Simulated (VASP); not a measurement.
# NaWO3 (Pm-3m) in VASP: single point with PBEsol

Aim: the single point of NaWO3 with PBEsol.

Everything below comes from runs of VASP 6.6.1. Logs are shortened: lines on timing, memory, paths and dates and some standing lists are left out, and cuts for length are marked.

**1. The cell of the first run**

Symmetry: Pm-3m, No. 221, cubic system. Conventional cell: a = 3.860 Å, b = 3.860 Å, c = 3.860 Å, α = 90.00°, β = 90.00°, γ = 90.00°. Within 3.6 Å of Na (site symmetry m-3m) lie 12 O at 2.73 Å and 8 W at 3.34 Å. Within 2.6 Å of W (site symmetry m-3m) lie 6 O at 1.93 Å. O (site symmetry 4/mmm) has 2 W at 1.93 Å within 2.6 Å.

**2. Single point, PBEsol**

Input file INCAR:

```
SYSTEM = NaWO3
ALGO = Normal
EDIFF = 1E-6
ENCUT = 520
GGA = PS
ISIF = 2
ISMEAR = 1
LASPH = .TRUE.
LCHARG = .TRUE.
LELF = .TRUE.
LREAL = .FALSE.
LVHAR = .TRUE.
LWAVE = .FALSE.
NBANDS = 28
NELM = 80
PREC = Accurate
SIGMA = 0.15
```

Input file KPOINTS:

```
k-points
0
G
  7 7 7
  0 0 0
```

Input file POSCAR:

```
NaWO3
1.0
    3.8600000000      0.0000000000      0.0000000000
    0.0000000000      3.8600000000      0.0000000000
    0.0000000000      0.0000000000      3.8600000000
Na W O
1 1 3
Direct
    0.0000000000      0.0000000000      0.0000000000
    0.5000000000      0.5000000000      0.5000000000
    0.5000000000      0.5000000000      0.0000000000
    0.0000000000      0.5000000000      0.5000000000
    0.5000000000      0.0000000000      0.5000000000
```

Potentials or basis: VASP PAW PBE potentials, release 64 (Na_pv, W_sv, O).

On the command line:

```bash
$ cat potpaw_PBE.64/Na_pv/POTCAR potpaw_PBE.64/W_sv/POTCAR potpaw_PBE.64/O/POTCAR > POTCAR
$ mpirun -np 1 vasp_std > vasp.out
```

OUTCAR:

```text
SYSTEM = NaWO3
   EDIFF = 1E-6
   ENCUT = 520
   GGA = PS
   ISIF = 2
   ISMEAR = 1
   LASPH = .TRUE.
   LREAL = .FALSE.
   NELM = 80
   PREC = Accurate

 ion  position               nearest neighbor table
   1  0.000  0.000  0.000-
   2  0.500  0.500  0.500-   3 1.93   4 1.93   5 1.93   3 1.93   5 1.93   4 1.93
   3  0.500  0.500  0.000-   2 1.93   2 1.93
   4  0.000  0.500  0.500-   2 1.93   2 1.93
   5  0.500  0.000  0.500-   2 1.93   2 1.93

  LATTYP: Found a simple cubic cell.
 ALAT       =     3.8600000000

  Lattice vectors:

 A1 = (   3.8600000000,   0.0000000000,   0.0000000000)
 A2 = (   0.0000000000,   3.8600000000,   0.0000000000)
 A3 = (   0.0000000000,   0.0000000000,   3.8600000000)

Analysis of symmetry for initial positions (statically):
=====================================================================
 Subroutine PRICEL returns:
 Original cell was already a primitive cell.

 Routine SETGRP: Setting up the symmetry group for a
 simple cubic supercell.

 Subroutine GETGRP returns: Found 48 space group operations
 (whereof 48 operations were pure point group operations)
 out of a pool of 48 trial point group operations.

The static configuration has the point symmetry O_h .

Analysis of symmetry for dynamics (positions and initial velocities):
=====================================================================
 Subroutine PRICEL returns:
 Original cell was already a primitive cell.

 Routine SETGRP: Setting up the symmetry group for a
 simple cubic supercell.

 Subroutine GETGRP returns: Found 48 space group operations
 (whereof 48 operations were pure point group operations)
 out of a pool of 48 trial point group operations.

The dynamic configuration has the point symmetry O_h .

 Subroutine INISYM returns: Found 48 space group operations
 (whereof 48 operations are pure point group operations),
 and found     1 'primitive' translations

----------------------------------------------------------------------------------------

                                     Primitive cell

  volume of cell :      57.5125

  direct lattice vectors                    reciprocal lattice vectors
     3.860000000  0.000000000  0.000000000     0.259067358  0.000000000  0.000000000
     0.000000000  3.860000000  0.000000000     0.000000000  0.259067358  0.000000000
     0.000000000  0.000000000  3.860000000     0.000000000  0.000000000  0.259067358

  length of vectors
     3.860000000  3.860000000  3.860000000     0.259067358  0.259067358  0.259067358

  position of ions in fractional coordinates (direct lattice)
     0.000000000  0.000000000  0.000000000
     0.500000000  0.500000000  0.500000000
     0.500000000  0.500000000  0.000000000
     0.000000000  0.500000000  0.500000000
     0.500000000  0.000000000  0.500000000

  ion indices of the primitive-cell ions
   primitive index   ion index
                 1           1
                 2           2
                 3           3
                 4           4
                 5           5

----------------------------------------------------------------------------------------

 KPOINTS: k-points

Automatic generation of k-mesh.
 Grid dimensions read from file:
 generate k-points for:    7    7    7

 Generating k-lattice:

  Cartesian coordinates                     Fractional coordinates (reciprocal lattice)
     0.037009623  0.000000000  0.000000000     0.142857143  0.000000000  0.000000000
     0.000000000  0.037009623  0.000000000     0.000000000  0.142857143  0.000000000
     0.000000000  0.000000000  0.037009623     0.000000000  0.000000000  0.142857143

  Length of vectors
     0.037009623  0.037009623  0.037009623

  Shift w.r.t. Gamma in fractional coordinates (k-lattice)
     0.000000000  0.000000000  0.000000000

 Subroutine IBZKPT returns following result:
 ===========================================

 Found     20 irreducible k-points:

 Following reciprocal coordinates:
            Coordinates               Weight
  0.000000  0.000000  0.000000      1.000000
  0.142857  0.000000  0.000000      6.000000
  0.285714  0.000000  0.000000      6.000000
  0.428571  0.000000  0.000000      6.000000
  0.142857  0.142857  0.000000     12.000000
  0.285714  0.142857  0.000000     24.000000
[... 12 lines left out ...]
  0.428571  0.428571  0.285714     24.000000
  0.428571  0.428571  0.428571      8.000000
   k-points           NKPTS =     20   k-points in BZ     NKDIM =     20   number of bands    NBANDS=     28
   number of dos      NEDOS =    301   number of ions     NIONS =      5
   total plane-waves  NPLWV =  27000
   dimension x,y,z NGX =    30 NGY =   30 NGZ =   30
   dimension x,y,z NGXF=    60 NGYF=   60 NGZF=   60
   ions per type =               1   1   3
   NGX,Y,Z   is equivalent  to a cutoff of  12.92, 12.92, 12.92 a.u.
   NGXF,Y,Z  is equivalent  to a cutoff of  25.84, 25.84, 25.84 a.u.
 SYSTEM =  NaWO3
   PREC   = accura    normal or accurate (medium, high low for compatibility)
   ISTART =      0    job   : 0-new  1-cont  2-samecut
   ICHARG =      2    charge: 1-file 2-atom 10-const
   ISPIN  =      1    spin polarized calculation?
   LNONCOLLINEAR =      F non collinear calculations
   LSORBIT =      F    spin-orbit coupling
   LASPH  =      T    aspherical Exc in radial PAW
   ENCUT  =  520.0 eV  38.22 Ry    6.18 a.u.   7.18  7.18  7.18*2*pi/ulx,y,z
   NELM   =     80;   NELMIN=  2; NELMDL= -5     # of ELM steps
   EDIFF  = 0.1E-05   stopping-criterion for ELM
   LREAL  =      F    real-space projection
   EDIFFG = 0.1E-04   stopping-criterion for IOM
   NSW    =      0    number of steps for IOM
   IBRION =     -1    ionic relax: 0-MD 1-quasi-New 2-CG
   NFREE  =      0    steps in history (QN), initial steepest desc. (CG)
   ISIF   =      2    stress and relaxation
   ISYM   =      2    0-nonsym 1-usesym 2-fastsym
   POTIM  = 0.5000    time-step for ionic-motion
   TEBEG  =    0.0;   TEEND  =   0.0 temperature during run
   PSTRESS=    0.0 pullay stress
   NELECT =      39.0000    total number of electrons
   NUPDOWN=      -1.0000    fix difference up-down
   EMIN   =  10.00;   EMAX   =-10.00  energy-range for DOS
   EFERMI =   0.00;   METHOD = LEGACY
   ISMEAR =     1;   SIGMA  =   0.15  broadening in eV -4-tet -1-fermi 0-gaus
   EFERMI_NEDOS =   21; number of points for ismear=-14 and -15
   IALGO  =     38    algorithm
   IMIX   =      4    mixing-type and parameters
     AMIX     =   0.40;   BMIX     =  1.00
     AMIX_MAG =   1.60;   BMIX_MAG =  1.00
  volume/ion in A,a.u.               =      11.50        77.62
  Fermi-wavevector in a.u.,A,eV,Ry     =   1.438277  2.717949 28.145548  2.068639
  Thomas-Fermi vector in A             =   2.557261
   LORBIT       =      0    0 simple, 1 ext, 2 COOP (PROOUT), +10 PAW based schemes
   GGA     = PS    functional components
   LHFCALC =     F    Hartree Fock is set to
   AEXX    =    0.0000 exact exchange contribution
   IVDW    =     0    specifies the selected vdW correction
   LEPSILON=     F    determine dielectric tensor
   LRPA    =     F    only Hartree local field effects (RPA)
 non-spin polarized calculation
 Methfessel and Paxton  Order N= 1 SIGMA  =   0.15
  energy-cutoff  :      520.00
  volume of cell :       57.51
 maximum number of plane-waves:      1562
 NGX is ok and might be reduce to    30
   NGX = 15   NGY = 15   NGZ = 15

 number of electron      39.0000041 magnetization

 Free energy of the ion-electron system (eV)
  ---------------------------------------------------
  ext. energy  EPLUGINS =         0.00000000
  ---------------------------------------------------
  free energy    TOTEN  =       -41.64454801 eV

  energy without entropy =      -41.63921903  energy(sigma->0) =      -41.64277168

 E-fermi :   5.9003     XC(G=0): -11.0757

 val. band max:        5.8877962416   @ k =   0.1429   0.1429   0.1429
 cond. band min:       6.6273825799   @ k =   0.2857   0.2857   0.0000
 fundamental gap:      0.7395863383
 Fermi energy:         5.9002816178

 k-point     1 :       0.0000    0.0000    0.0000
  band No.  band energies     occupation
      1     -70.0013      2.00000
      2     -34.2970      2.00000
      3     -34.2970      2.00000
      4     -34.2970      2.00000
      5     -18.3175      2.00000
      6     -18.3175      2.00000
[... 20 lines left out ...]
     27      14.5594      0.00000
     28      17.0997      0.00000

 k-point     2 :       0.1429    0.0000    0.0000
  band No.  band energies     occupation
      1     -70.0013      2.00000
      2     -34.3116      2.00000
      3     -34.2963      2.00000
      4     -34.2963      2.00000
      5     -18.3256      2.00000
      6     -18.3172      2.00000
[... 20 lines left out ...]
     27      14.8887      0.00000
     28      17.0899      0.00000

 k-point     3 :       0.2857    0.0000    0.0000
  band No.  band energies     occupation
      1     -70.0010      2.00000
      2     -34.3441      2.00000
      3     -34.2949      2.00000
      4     -34.2949      2.00000
      5     -18.3433      2.00000
      6     -18.3165      2.00000
[... 20 lines left out ...]
     27      15.6993      0.00000
     28      17.7407      0.00000

 k-point     4 :       0.4286    0.0000    0.0000
  band No.  band energies     occupation
      1     -70.0009      2.00000
      2     -34.3700      2.00000
      3     -34.2937      2.00000
      4     -34.2937      2.00000
      5     -18.3573      2.00000
      6     -18.3159      2.00000
[... 454 lines left out ...]
     27      15.0175      0.00000
     28      15.7183      0.00000

 k-point    19 :       0.4286    0.4286    0.2857
  band No.  band energies     occupation
      1     -70.0000      2.00000
      2     -34.3642      2.00000
      3     -34.3641      2.00000
      4     -34.3372      2.00000
      5     -18.3347      2.00000
      6     -18.3338      2.00000
[... 20 lines left out ...]
     27      15.7239      0.00000
     28      15.7599      0.00000

 k-point    20 :       0.4286    0.4286    0.4286
  band No.  band energies     occupation
      1     -69.9998      2.00000
      2     -34.3629      2.00000
      3     -34.3628      2.00000
      4     -34.3628      2.00000
      5     -18.3322      2.00000
      6     -18.3315      2.00000
[... 20 lines left out ...]
     27      15.7951      0.00000
     28      15.7952      0.00000

------------------------ aborting loop because EDIFF is reached ----------------------------------------

  FORCE on cell =-STRESS in cart. coord.  units (eV):
  Direction    XX          YY          ZZ          XY          YZ          ZX
  --------------------------------------------------------------------------------------
  -------------------------------------------------------------------------------------
  Total        1.4687048      1.4687048      1.4687048      0.0000000      0.0000000      0.0000000
  in kB       40.9150590     40.9150590     40.9150590      0.0000000      0.0000000      0.0000000
  external PRESSURE =      40.9150590 kB  Pullay stress =       0.0000000 kB

 VOLUME and BASIS-vectors are now :
 -----------------------------------------------------------------------------
  energy-cutoff  :      520.00
  volume of cell :       57.51
      direct lattice vectors                 reciprocal lattice vectors
     3.860000000  0.000000000  0.000000000     0.259067358  0.000000000  0.000000000
     0.000000000  3.860000000  0.000000000     0.000000000  0.259067358  0.000000000
     0.000000000  0.000000000  3.860000000     0.000000000  0.000000000  0.259067358

 POSITION                                       TOTAL-FORCE (eV/Angst)
 -----------------------------------------------------------------------------------
      0.00000      0.00000      0.00000         0.000000      0.000000      0.000000
      1.93000      1.93000      1.93000         0.000000      0.000000      0.000000
      1.93000      1.93000      0.00000         0.000000      0.000000      0.000000
      0.00000      1.93000      1.93000         0.000000      0.000000      0.000000
      1.93000      0.00000      1.93000         0.000000      0.000000      0.000000
 -----------------------------------------------------------------------------------
    total drift:                                0.000000      0.000000     -0.000000

  FREE ENERGIE OF THE ION-ELECTRON SYSTEM (eV)
  ---------------------------------------------------
  free  energy   TOTEN  =       -41.6445480099 eV

  energy  without entropy=      -41.6392190346  energy(sigma->0) =      -41.64277168
```

It took 15 s on 1 thread of Intel Xeon 6975P-C (Granite Rapids), shared host; peak memory 0.18 GiB.

What came out:

| Item | Value |
| --- | --- |
| Free energy | -41.6445 eV |
| Pressure | 4.1 GPa |

Caveat: the PAW data sets were made with another functional, which shifts forces and pressure a little; spin-orbit coupling is left out, which moves the levels of the heavy elements; an odd number of electrons without spin polarisation forces a metal; a magnetic or distorted state may lie lower.
